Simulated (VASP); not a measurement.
# ScCu3 (Fm-3m) in VASP: further runs

Aim: see how the results for ScCu3 move with the level of theory and the settings. Levels: LDA, BLYP+D3(BJ), PBEsol+D3(BJ). Tasks: single point, relaxation of cell and atoms.

All numbers are computed with VASP 6.6.1; they aren't measurements. Logs are shortened: lines on timing, memory, paths and dates and some standing lists are left out, and cuts for length are marked.

## (1) The cell of the first run

Symmetry: Fm-3m, No. 225, cubic system. Conventional cell: a = 5.946 Å, b = 5.946 Å, c = 5.946 Å, α = 90.00°, β = 90.00°, γ = 90.00°. Within 3.4 Å of Sc (site symmetry m-3m) lie 14 Cu at 2.57 to 2.97 Å. Cu (site symmetry m-3m) has 8 Cu at 2.57 Å and 6 Sc at 2.97 Å within 3.4 Å. Cu (site symmetry -43m) has 4 Sc at 2.57 Å and 10 Cu at 2.57 to 2.97 Å within 3.4 Å.

## (2) Single point, LDA

File INCAR:

```
ALGO = Normal
EDIFF = 1E-6
ENCUT = 600
GGA_COMPAT = False
ISIF = 2
ISMEAR = -1
LASPH = True
LCHARG = False
LREAL = False
LWAVE = False
NBANDS = 30
NELM = 120
PREC = Accurate
SIGMA = 0.1
```

File KPOINTS:

```
k-points
0
Gamma
  6 6 6
```

File POSCAR:

```
ScCu3
1.0
    0.0000000000      2.9728082038      2.9728082038
    2.9728082038      0.0000000000      2.9728082038
    2.9728082038      2.9728082038      0.0000000000
Sc Cu
1 3
Direct
    0.0000000000      0.0000000000      0.0000000000
    0.5000000000      0.5000000000      0.5000000000
    0.2500000000      0.2500000000      0.2500000000
    0.7500000000      0.7500000000      0.7500000000
```

Potentials or basis: VASP PAW LDA potentials, release 64 (Sc_sv, Cu).

Run with:

```bash
cat potpaw_LDA.64/Sc_sv/POTCAR potpaw_LDA.64/Cu/POTCAR > POTCAR
mpirun -np 1 vasp_std > vasp.out
```

OUTCAR:

```text
EDIFF = 1E-6
   ENCUT = 600
   ISIF = 2
   ISMEAR = -1
   LASPH = True
   LREAL = False
   NELM = 120
   PREC = Accurate

 ion  position               nearest neighbor table
   1  0.000  0.000  0.000-   3 2.57   4 2.57   4 2.57   4 2.57   4 2.57   3 2.57   3 2.57   3 2.57
                             2 2.97   2 2.97   2 2.97   2 2.97   2 2.97   2 2.97
   2  0.500  0.500  0.500-   3 2.57   4 2.57   3 2.57   3 2.57   3 2.57   4 2.57   4 2.57   4 2.57
                             1 2.97   1 2.97   1 2.97   1 2.97   1 2.97   1 2.97
   3  0.250  0.250  0.250-   1 2.57   2 2.57   1 2.57   1 2.57   1 2.57   2 2.57   2 2.57   2 2.57

   4  0.750  0.750  0.750-   1 2.57   2 2.57   2 2.57   2 2.57   2 2.57   1 2.57   1 2.57   1 2.57

  LATTYP: Found a face centered cubic cell.
 ALAT       =     5.9456164076

  Lattice vectors:

 A1 = (   0.0000000000,   2.9728082038,   2.9728082038)
 A2 = (   2.9728082038,   0.0000000000,   2.9728082038)
 A3 = (   2.9728082038,   2.9728082038,   0.0000000000)

Analysis of symmetry for initial positions (statically):
=====================================================================
 Subroutine PRICEL returns:
 Original cell was already a primitive cell.

 Routine SETGRP: Setting up the symmetry group for a
 face centered cubic supercell.

 Subroutine GETGRP returns: Found 48 space group operations
 (whereof 48 operations were pure point group operations)
 out of a pool of 48 trial point group operations.

The static configuration has the point symmetry O_h .

Analysis of symmetry for dynamics (positions and initial velocities):
=====================================================================
 Subroutine PRICEL returns:
 Original cell was already a primitive cell.

 Routine SETGRP: Setting up the symmetry group for a
 face centered cubic supercell.

 Subroutine GETGRP returns: Found 48 space group operations
 (whereof 48 operations were pure point group operations)
 out of a pool of 48 trial point group operations.

The dynamic configuration has the point symmetry O_h .

 Subroutine INISYM returns: Found 48 space group operations
 (whereof 48 operations are pure point group operations),
 and found     1 'primitive' translations

----------------------------------------------------------------------------------------

                                     Primitive cell

  volume of cell :      52.5449

  direct lattice vectors                    reciprocal lattice vectors
     0.000000000  2.972808204  2.972808204    -0.168191140  0.168191140  0.168191140
     2.972808204  0.000000000  2.972808204     0.168191140 -0.168191140  0.168191140
     2.972808204  2.972808204  0.000000000     0.168191140  0.168191140 -0.168191140
[... 83 lines left out ...]
   IBRION =     -1    ionic relax: 0-MD 1-quasi-New 2-CG
   NFREE  =      0    steps in history (QN), initial steepest desc. (CG)
   ISIF   =      2    stress and relaxation
   ISYM   =      2    0-nonsym 1-usesym 2-fastsym
   POTIM  = 0.5000    time-step for ionic-motion
   TEBEG  =    0.0;   TEEND  =   0.0 temperature during run
   PSTRESS=    0.0 pullay stress
   NELECT =      44.0000    total number of electrons
   NUPDOWN=      -1.0000    fix difference up-down
   EMIN   =  10.00;   EMAX   =-10.00  energy-range for DOS
   EFERMI =   0.00;   METHOD = LEGACY
   ISMEAR =    -1;   SIGMA  =   0.10  broadening in eV -4-tet -1-fermi 0-gaus
   EFERMI_NEDOS =   21; number of points for ismear=-14 and -15
   IALGO  =     38    algorithm
   IMIX   =      4    mixing-type and parameters
     AMIX     =   0.40;   BMIX     =  1.00
     AMIX_MAG =   1.60;   BMIX_MAG =  1.00
  volume/ion in A,a.u.               =      13.14        88.65
  Fermi-wavevector in a.u.,A,eV,Ry     =   1.543058  2.915956 32.395840  2.381027
  Thomas-Fermi vector in A             =   2.648774
   LORBIT       =      0    0 simple, 1 ext, 2 COOP (PROOUT), +10 PAW based schemes
   GGA     = CA    functional components
   LHFCALC =     F    Hartree Fock is set to
   AEXX    =    0.0000 exact exchange contribution
   IVDW    =     0    specifies the selected vdW correction
   LEPSILON=     F    determine dielectric tensor
   LRPA    =     F    only Hartree local field effects (RPA)
 non-spin polarized calculation
  energy-cutoff  :      600.00
  volume of cell :       52.54
 maximum number of plane-waves:      1807
 NGX is ok and might be reduce to    36
   NGX = 17   NGY = 17   NGZ = 17

 number of electron      43.9999972 magnetization

 Free energy of the ion-electron system (eV)
  ---------------------------------------------------
  ext. energy  EPLUGINS =         0.00000000
  ---------------------------------------------------
  free energy    TOTEN  =       -21.47490434 eV

  energy without entropy =      -21.39116276  energy(sigma->0) =      -21.43303355

 E-fermi :   7.0322     XC(G=0): -12.6811

 val. band max:        7.0181525720   @ k =   0.5000   0.5000   0.0000
 cond. band min:       7.0611516666   @ k =   0.5000   0.3333   0.0000
 fundamental gap:      0.0429990945
 Fermi energy:         7.0322498933

 k-point     1 :       0.0000    0.0000    0.0000
  band No.  band energies     occupation
      1     -41.4761      2.00000
      2     -20.5152      2.00000
      3     -20.5152      2.00000
      4     -20.5152      2.00000
      5      -1.4503      2.00000
      6       2.3851      2.00000
[... 517 lines left out ...]
     29      14.7813      0.00000
     30      15.0661      0.00000

------------------------ aborting loop because EDIFF is reached ----------------------------------------

  FORCE on cell =-STRESS in cart. coord.  units (eV):
  Direction    XX          YY          ZZ          XY          YZ          ZX
  --------------------------------------------------------------------------------------
  -------------------------------------------------------------------------------------
  Total        0.1853482      0.1853482      0.1853482      0.0000000     -0.0000000     -0.0000000
  in kB        5.6515599      5.6515599      5.6515599      0.0000000     -0.0000000     -0.0000000
  external PRESSURE =       5.6515599 kB  Pullay stress =       0.0000000 kB

 VOLUME and BASIS-vectors are now :
 -----------------------------------------------------------------------------
  energy-cutoff  :      600.00
  volume of cell :       52.54
      direct lattice vectors                 reciprocal lattice vectors
     0.000000000  2.972808204  2.972808204    -0.168191140  0.168191140  0.168191140
     2.972808204  0.000000000  2.972808204     0.168191140 -0.168191140  0.168191140
     2.972808204  2.972808204  0.000000000     0.168191140  0.168191140 -0.168191140

 POSITION                                       TOTAL-FORCE (eV/Angst)
 -----------------------------------------------------------------------------------
      0.00000      0.00000      0.00000        -0.000000     -0.000000     -0.000000
      2.97281      2.97281      2.97281        -0.000000     -0.000000     -0.000000
      1.48640      1.48640      1.48640         0.000000     -0.000000      0.000000
      4.45921      4.45921      4.45921         0.000000      0.000000     -0.000000
 -----------------------------------------------------------------------------------
    total drift:                                0.000000      0.000000      0.000000

  FREE ENERGIE OF THE ION-ELECTRON SYSTEM (eV)
  ---------------------------------------------------
  free  energy   TOTEN  =       -21.4749043365 eV

  energy  without entropy=      -21.3911627639  energy(sigma->0) =      -21.43303355
```

OSZICAR:

```text
N       E                     dE             d eps       ncg     rms          rms(c)
DAV:   1     0.414343600737E+03    0.41434E+03   -0.20672E+04   960   0.259E+03
DAV:   2     0.163155547746E+02   -0.39803E+03   -0.38736E+03   960   0.514E+02
DAV:   3    -0.246817120813E+02   -0.40997E+02   -0.38851E+02  1200   0.211E+02
DAV:   4    -0.257551965448E+02   -0.10735E+01   -0.10632E+01  1338   0.417E+01
DAV:   5    -0.257817642061E+02   -0.26568E-01   -0.26560E-01  1418   0.586E+00    0.194E+01
DAV:   6    -0.249377919537E+02    0.84397E+00   -0.48728E+01  1086   0.149E+02    0.119E+01
DAV:   7    -0.214596393126E+02    0.34782E+01   -0.12338E+01  1238   0.871E+01    0.147E+00
DAV:   8    -0.215637635163E+02   -0.10412E+00   -0.17395E+00  1350   0.296E+01    0.268E+00
DAV:   9    -0.215029148076E+02    0.60849E-01   -0.29325E-01  1118   0.197E+01    0.143E+00
DAV:  10    -0.214781627878E+02    0.24752E-01   -0.15223E-01  1484   0.760E+00    0.291E-01
DAV:  11    -0.214749053403E+02    0.32574E-02   -0.13121E-02  1458   0.234E+00    0.706E-02
DAV:  12    -0.214748928719E+02    0.12468E-04   -0.93772E-04  1162   0.757E-01    0.316E-02
DAV:  13    -0.214749019387E+02   -0.90668E-05   -0.18175E-04  1104   0.337E-01    0.956E-03
DAV:  14    -0.214749041719E+02   -0.22331E-05   -0.27473E-05  1330   0.681E-02    0.927E-03
DAV:  15    -0.214749043365E+02   -0.16461E-06   -0.82344E-07   602   0.102E-02
   1 F= -.21474904E+02 E0= -.21433034E+02  d E =-.837416E-01
```

Wall time 35 s (1 thread of Intel Xeon Platinum 8259CL at 2.50GHz (Skylake/Cascade Lake), shared host); peak memory 0.18 GiB.

What came out:

```yaml
Free_energy: -21.4749 eV
Pressure: 0.6 GPa
Band_gap_on_the_k_mesh: zero (bands 22 and 23 overlap by 1.79 eV)
```

## (3) Relaxation of cell and atoms, BLYP+D3(BJ)

This run uses another cell than the first one, of 13.96 Å³/atom.

File INCAR:

```
AGGAC    = 1.0          
AGGAX    = 1.0          
ALDAC    = 0.0          
ALDAX    = 1.0          
ALGO     = Normal         # electronic algorithm
EDIFF    = 1E-7           # SCF threshold, eV
EDIFFG   = -0.005         # ionic threshold
ENCUT    = 600            # plane-wave cutoff, eV
GGA      = B5             # functional
GGA_COMPAT= False        
IBRION   = 2              # ionic algorithm
ISIF     = 3              # what is computed and relaxed
ISMEAR   = -1             # smearing method
IVDW     = 12             # dispersion correction
LASPH    = True           # aspherical terms in the spheres
LCHARG   = False          # write CHGCAR
LREAL    = False          # projectors in reciprocal space
LWAVE    = False          # write WAVECAR
NELM     = 120            # most SCF steps
NELMIN   = 4            
NSW      = 80             # ionic steps
PREC     = Accurate       # precision mode
SIGMA    = 0.1            # smearing width, eV
VDW_A1   = 0.4298       
VDW_A2   = 4.2359       
VDW_S6   = 1.0          
VDW_S8   = 2.6996
```

KPOINTS is that of step 2.

File POSCAR:

```
ScCu3
1.0
    0.0000000000      3.0334725000      3.0334725000
    3.0334725000      0.0000000000      3.0334725000
    3.0334725000      3.0334725000      0.0000000000
Sc Cu
1 3
Direct
    0.0000000000      0.0000000000      0.0000000000
    0.5000000000      0.5000000000      0.5000000000
    0.2500000000      0.2500000000      0.2500000000
    0.7500000000      0.7500000000      0.7500000000
```

Potentials or basis: VASP PAW PBE potentials, release 64 (Sc_sv, Cu).

Run with:

```bash
cat potpaw_PBE.64/Sc_sv/POTCAR potpaw_PBE.64/Cu/POTCAR > POTCAR
mpirun -np 1 vasp_std > vasp.out
```

Run time: 3.1 min. Hardware: 1 thread of Intel Xeon Platinum 8259CL at 2.50GHz (Skylake/Cascade Lake), shared host; peak memory 0.23 GiB.

The run converged. Its results:

```
Free energy                           : -19.9905 eV
Relaxed volume                        : 13.35 Å³/atom
Relaxed cell                          : a = 4.227 Å, b = 4.227 Å, c = 4.227 Å, α = 60.00°, β = 60.00°, γ = 60.00°
Space group after relaxing (to 0.1 Å) : Fm-3m (No. 225)
Energy gained by relaxing             : 9.9 meV/atom
Ionic steps                           : 3
Pressure after relaxing               : 0.0 GPa
Band gap on the k mesh                : zero (bands 22 and 23 overlap by 1.65 eV)
Dispersion energy per atom            : -1.297 eV
```

Step by step:
| step | energy change (eV) | largest force (eV/Å) | pressure (GPa) | volume (Å³) |
| --- | --- | --- | --- | --- |
| 1 | 0.0000 | 0.0000 | -5.00 | 55.83 |
| 2 | -0.0320 | 0.0000 | 2.49 | 52.38 |
| 3 | -0.0397 | 0.0000 | -0.01 | 53.39 |

Final structure:
```xyz
4
Lattice="0.0000 2.9887 2.9887 2.9887 0.0000 2.9887 2.9887 2.9887 0.0000" Properties=species:S:1:pos:R:3 pbc="T T T"
Sc    0.0000    0.0000    0.0000
Cu    2.9887    2.9887    2.9887
Cu    1.4944    1.4944    1.4944
Cu    4.4831    4.4831    4.4831
```

Levels at points of the mesh, in eV from the Fermi level:
```tsv
k point	band 18	band 19	band 20	band 21	band 22	band 23	band 24	band 25	band 26
(0.00, 0.00, 0.00)	-2.67	-2.53	-2.53	0.64	0.64	0.64	2.61	2.61	5.22
(0.50, 0.00, 0.00)	-2.62	-2.42	-2.42	-2.00	0.27	0.27	2.39	2.39	2.40
(0.50, 0.50, 0.00)	-2.50	-2.50	-2.10	-1.91	-0.17	0.07	0.07	2.41	2.42
```

Caveat: the PAW data sets were made with another functional, which shifts forces and pressure a little.

[end of part 1 of 2]
